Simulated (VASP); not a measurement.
# SrAl2H2 (P1) in VASP: reference runs

Aim: a first look at SrAl2H2 with PBE, on the cell as given.

Everything below comes from runs of VASP 6.6.1. Logs are shortened: lines on timing, memory, paths and dates and some standing lists are left out, and cuts for length are marked.

### Step 1. The cell of the first run

The typed cell holds 5 atoms: a = 4.525 Å, b = 4.525 Å, c = 4.721 Å, α = 90.00°, β = 90.00°, γ = 120.00°.

### Step 2. Single point, PBE (atom 4 moved 0.45 Å)

File INCAR:

```
PREC = Accurate ; ENCUT = 520
EDIFF = 1E-7 ; ISMEAR = -1
SIGMA = 0.05 ; LREAL = F
LASPH = T ; NELM = 80
ALGO = Normal ; ISIF = 2
LWAVE = F ; LCHARG = F
GGA = PE ; NBANDS = 17
```

File KPOINTS:

```
regular mesh
0
Gamma
  7 7 6
```

File POSCAR:

```
SrAl2H2
1.0
    4.5252979400      0.0000000000      0.0000000000
   -2.2626489700      3.9190229700      0.0000000000
    0.0000000000      0.0000000000      4.7214000000
Sr Al H
1 2 2
Direct
    0.0146894000      0.0135459800      0.9866071700
    0.3480227400      0.6802126400      0.4455071700
    0.6813560700      0.3468793100      0.5277071700
    0.2745757200      0.6124827600      0.1511713400
    0.6813560700      0.3468793100      0.8890071700
```

Potentials or basis: VASP PAW PBE potentials, release 64 (Sr_sv, Al, H).

On the command line:

```sh
$ cat potpaw_PBE.64/Sr_sv/POTCAR potpaw_PBE.64/Al/POTCAR potpaw_PBE.64/H/POTCAR > POTCAR
$ mpirun -np 1 vasp_std > vasp.out
```

OUTCAR:

```text
PREC = Accurate
   ENCUT = 520
   EDIFF = 1E-7
   ISMEAR = -1
   LREAL = F
   LASPH = T
   NELM = 80
   ISIF = 2
   GGA = PE

 ion  position               nearest neighbor table
   1  0.015  0.014  0.987-   4 2.48   5 2.65   5 2.65   5 2.65   4 2.72   4 3.01   2 3.39   3 3.39
                             2 3.39   3 3.39   3 3.39   2 3.39   2 3.65   3 3.65   2 3.65   3 3.65
   2  0.348  0.680  0.446-   4 1.43   3 2.64   3 2.64   3 2.64   1 3.39   1 3.39   1 3.39   1 3.65
                             1 3.65   1 3.65
   3  0.681  0.347  0.528-   5 1.71   2 2.64   2 2.64   2 2.64   1 3.39   1 3.39   1 3.39   1 3.65
                             1 3.65   1 3.65
   4  0.275  0.612  0.151-   2 1.43   1 2.48   1 2.72   1 3.01
   5  0.681  0.347  0.889-   3 1.71   1 2.65   1 2.65   1 2.65

  LATTYP: Found a hexagonal cell.
 ALAT       =     4.5252979400
 C/A-ratio  =     1.0433346185

  Lattice vectors:

 A1 = (   4.5252979400,   0.0000000000,   0.0000000000)
 A2 = (  -2.2626489700,   3.9190229700,   0.0000000000)
 A3 = (   0.0000000000,   0.0000000000,   4.7214000000)

Analysis of symmetry for initial positions (statically):
=====================================================================
 Subroutine PRICEL returns:
 Original cell was already a primitive cell.

 Routine SETGRP: Setting up the symmetry group for a
 hexagonal supercell.

 Subroutine GETGRP returns: Found  1 space group operations
 (whereof  1 operations were pure point group operations)
 out of a pool of 24 trial point group operations.

The static configuration has the point symmetry C_1 .

Analysis of symmetry for dynamics (positions and initial velocities):
=====================================================================
 Subroutine PRICEL returns:
 Original cell was already a primitive cell.

 Routine SETGRP: Setting up the symmetry group for a
 hexagonal supercell.

 Subroutine GETGRP returns: Found  1 space group operations
 (whereof  1 operations were pure point group operations)
 out of a pool of 24 trial point group operations.

The dynamic configuration has the point symmetry C_1 .

 Subroutine INISYM returns: Found  1 space group operations
 (whereof  1 operations are pure point group operations),
 and found     1 'primitive' translations

----------------------------------------------------------------------------------------

                                     Primitive cell

  volume of cell :      83.7328

  direct lattice vectors                    reciprocal lattice vectors
     4.525297940  0.000000000  0.000000000     0.220979925  0.127582819  0.000000000
    -2.262648970  3.919022970  0.000000000     0.000000000  0.255165639  0.000000000
     0.000000000  0.000000000  4.721400000     0.000000000  0.000000000  0.211801584

  length of vectors
     4.525297940  4.525297935  4.721400000     0.255165639  0.255165639  0.211801584

  position of ions in fractional coordinates (direct lattice)
     0.014689400  0.013545980  0.986607170
     0.348022740  0.680212640  0.445507170
     0.681356070  0.346879310  0.527707170
     0.274575720  0.612482760  0.151171340
     0.681356070  0.346879310  0.889007170

  ion indices of the primitive-cell ions
   primitive index   ion index
                 1           1
                 2           2
                 3           3
                 4           4
                 5           5

----------------------------------------------------------------------------------------

 KPOINTS: regular mesh

Automatic generation of k-mesh.
 Grid dimensions read from file:
 generate k-points for:    7    7    6

 Generating k-lattice:

  Cartesian coordinates                     Fractional coordinates (reciprocal lattice)
     0.031568561  0.018226117  0.000000000     0.142857143  0.000000000  0.000000000
     0.000000000  0.036452234  0.000000000     0.000000000  0.142857143  0.000000000
     0.000000000  0.000000000  0.035300264     0.000000000  0.000000000  0.166666667

  Length of vectors
     0.036452234  0.036452234  0.035300264

  Shift w.r.t. Gamma in fractional coordinates (k-lattice)
     0.000000000  0.000000000  0.000000000

 Subroutine IBZKPT returns following result:
 ===========================================

 Found    148 irreducible k-points:

 Following reciprocal coordinates:
            Coordinates               Weight
  0.000000  0.000000  0.000000      1.000000
  0.142857 -0.000000  0.000000      2.000000
  0.000000  0.142857  0.000000      2.000000
 -0.142857  0.142857  0.000000      2.000000
  0.285714  0.000000  0.000000      2.000000
  0.000000  0.285714  0.000000      2.000000
[... 16 lines left out ...]
  0.285714  0.285714  0.000000      2.000000
 -0.285714 -0.428571  0.000000      2.000000
 [... further k-points ...]
   k-points           NKPTS =    148   k-points in BZ     NKDIM =    148   number of bands    NBANDS=     17
   number of dos      NEDOS =    301   number of ions     NIONS =      5
   total plane-waves  NPLWV =  46656
   dimension x,y,z NGX =    36 NGY =   36 NGZ =   36
   dimension x,y,z NGXF=    72 NGYF=   72 NGZF=   72
   ions per type =               1   2   2
   NGX,Y,Z   is equivalent  to a cutoff of  13.23, 13.23, 12.68 a.u.
   NGXF,Y,Z  is equivalent  to a cutoff of  26.45, 26.45, 25.35 a.u.
 SYSTEM =  unknown system
   PREC   = accura    normal or accurate (medium, high low for compatibility)
   ISTART =      0    job   : 0-new  1-cont  2-samecut
   ICHARG =      2    charge: 1-file 2-atom 10-const
   ISPIN  =      1    spin polarized calculation?
   LNONCOLLINEAR =      F non collinear calculations
   LSORBIT =      F    spin-orbit coupling
   LASPH  =      T    aspherical Exc in radial PAW
   ENCUT  =  520.0 eV  38.22 Ry    6.18 a.u.   8.41  8.41  8.78*2*pi/ulx,y,z
   NELM   =     80;   NELMIN=  2; NELMDL= -5     # of ELM steps
   EDIFF  = 0.1E-06   stopping-criterion for ELM
   LREAL  =      F    real-space projection
   EDIFFG = 0.1E-05   stopping-criterion for IOM
   NSW    =      0    number of steps for IOM
   IBRION =     -1    ionic relax: 0-MD 1-quasi-New 2-CG
   NFREE  =      0    steps in history (QN), initial steepest desc. (CG)
   ISIF   =      2    stress and relaxation
   ISYM   =      2    0-nonsym 1-usesym 2-fastsym
   POTIM  = 0.5000    time-step for ionic-motion
   TEBEG  =    0.0;   TEEND  =   0.0 temperature during run
   PSTRESS=    0.0 pullay stress
   NELECT =      18.0000    total number of electrons
   NUPDOWN=      -1.0000    fix difference up-down
   EMIN   =  10.00;   EMAX   =-10.00  energy-range for DOS
   EFERMI =   0.00;   METHOD = LEGACY
   ISMEAR =    -1;   SIGMA  =   0.05  broadening in eV -4-tet -1-fermi 0-gaus
   EFERMI_NEDOS =   21; number of points for ismear=-14 and -15
   IALGO  =     38    algorithm
   IMIX   =      4    mixing-type and parameters
     AMIX     =   0.40;   BMIX     =  1.00
     AMIX_MAG =   1.60;   BMIX_MAG =  1.00
  volume/ion in A,a.u.               =      16.75       113.01
  Fermi-wavevector in a.u.,A,eV,Ry     =   0.980694  1.853244 13.085562  0.961762
  Thomas-Fermi vector in A             =   2.111644
   LORBIT       =      0    0 simple, 1 ext, 2 COOP (PROOUT), +10 PAW based schemes
   GGA     = PE    functional components
   LHFCALC =     F    Hartree Fock is set to
   AEXX    =    0.0000 exact exchange contribution
   IVDW    =     0    specifies the selected vdW correction
   LEPSILON=     F    determine dielectric tensor
   LRPA    =     F    only Hartree local field effects (RPA)
 non-spin polarized calculation
  energy-cutoff  :      520.00
  volume of cell :       83.73
 maximum number of plane-waves:      2286
 NGX is ok and might be reduce to    36
   NGX = 17   NGY = 17   NGZ = 17

 number of electron      18.0000000 magnetization

 Free energy of the ion-electron system (eV)
  ---------------------------------------------------
  ext. energy  EPLUGINS =         0.00000000
  ---------------------------------------------------
  free energy    TOTEN  =       -16.86888918 eV

  energy without entropy =      -16.86611579  energy(sigma->0) =      -16.86750249

 E-fermi :   4.1124     XC(G=0):  -9.0290

 val. band max:        4.1003192483   @ k =   0.0000   0.4286   0.0000
 cond. band min:       4.1192182600   @ k =   0.0000   0.0000   0.3333
 fundamental gap:      0.0188990117
 Fermi energy:         4.1124047878

 k-point     1 :       0.0000    0.0000    0.0000
  band No.  band energies     occupation
      1     -31.7427      2.00000
      2     -13.7641      2.00000
      3     -13.7385      2.00000
      4     -13.7229      2.00000
      5      -4.8011      2.00000
      6      -0.7342      2.00000
[... 9 lines left out ...]
     16       8.5312      0.00000
     17       8.5802      0.00000

 k-point     2 :       0.1429   -0.0000    0.0000
  band No.  band energies     occupation
      1     -31.7417      2.00000
      2     -13.7673      2.00000
      3     -13.7564      2.00000
      4     -13.7282      2.00000
      5      -4.6064      2.00000
      6      -0.9790      2.00000
[... 9 lines left out ...]
     16       8.4228      0.00000
     17       9.0214      0.00000

 k-point     3 :       0.0000    0.1429    0.0000
  band No.  band energies     occupation
      1     -31.7417      2.00000
      2     -13.7617      2.00000
      3     -13.7515      2.00000
      4     -13.7407      2.00000
      5      -4.6017      2.00000
      6      -0.9592      2.00000
[... 392 lines left out ...]
 k-point    23 :       0.2857    0.2857    0.0000
  band No.  band energies     occupation
      1     -31.7370      2.00000
      2     -13.8386      2.00000
      3     -13.8001      2.00000
      4     -13.7415      2.00000
      5      -3.0437      2.00000
      6      -2.2989      2.00000
[... 9 lines left out ...]
     16       9.5280      0.00000
     17      10.3109      0.00000

 k-point    24 :      -0.2857   -0.4286    0.0000
  band No.  band energies     occupation
      1     -31.7369      2.00000
      2     -13.8373      2.00000
      3     -13.8039      2.00000
      4     -13.7413      2.00000
      5      -3.0726      2.00000
      6      -2.2197      2.00000
[... 9 lines left out ...]
     16       9.4360      0.00000
     17      10.2780      0.00000

 [... further k-points ...]

------------------------ aborting loop because EDIFF is reached ----------------------------------------

  FORCE on cell =-STRESS in cart. coord.  units (eV):
  Direction    XX          YY          ZZ          XY          YZ          ZX
  --------------------------------------------------------------------------------------
  -------------------------------------------------------------------------------------
  Total        0.3580772      0.0696369      5.4348072      0.2320619      0.4180483      0.2675180
  in kB        6.8515920      1.3324609    103.9917628      4.4403654      7.9991030      5.1187952
  external PRESSURE =      37.3919385 kB  Pullay stress =       0.0000000 kB

 VOLUME and BASIS-vectors are now :
 -----------------------------------------------------------------------------
  energy-cutoff  :      520.00
  volume of cell :       83.73
      direct lattice vectors                 reciprocal lattice vectors
     4.525297940  0.000000000  0.000000000     0.220979925  0.127582819  0.000000000
    -2.262648970  3.919022970  0.000000000     0.000000000  0.255165639  0.000000000
     0.000000000  0.000000000  4.721400000     0.000000000  0.000000000  0.211801584

 POSITION                                       TOTAL-FORCE (eV/Angst)
 -----------------------------------------------------------------------------------
      0.03582      0.05309      4.65817         0.038457     -0.058207     -0.019332
      0.03582      2.66577      2.10342         0.374211      0.493567      3.631321
      2.29847      1.35943      2.49152        -0.043138     -0.031292      0.027575
     -0.14330      2.40033      0.71374        -0.288233     -0.285703     -3.825836
      2.29847      1.35943      4.19736        -0.081298     -0.118364      0.186272
 -----------------------------------------------------------------------------------
    total drift:                                0.000016      0.000014     -0.000014

  FREE ENERGIE OF THE ION-ELECTRON SYSTEM (eV)
  ---------------------------------------------------
  free  energy   TOTEN  =       -16.8688891847 eV

  energy  without entropy=      -16.8661157937  energy(sigma->0) =      -16.86750249
```

Wall time 1.9 min (1 thread of Intel Xeon 6975P-C (Granite Rapids), shared host); peak memory 0.36 GiB.

What came out:

```yaml
Free_energy: -16.8689 eV
Pressure: 3.7 GPa
Largest_force: 3.847 eV/Å
Band_gap_on_the_k_mesh: none (metal or under the smearing width)
```

Forces on the atoms (eV/Å):
```
Sr   0.038 -0.058 -0.019
Al   0.374  0.494  3.631
Al  -0.043 -0.031  0.028
H   -0.288 -0.286 -3.826
H   -0.081 -0.118  0.186
```

Stress tensor (GPa, compression positive):
```
 0.69  0.44  0.51
 0.44  0.13  0.80
 0.51  0.80 10.40
```

Caveat: forces of over 1 eV/Å show positions far from the minimum, so gaps and moduli don't describe the material at rest.
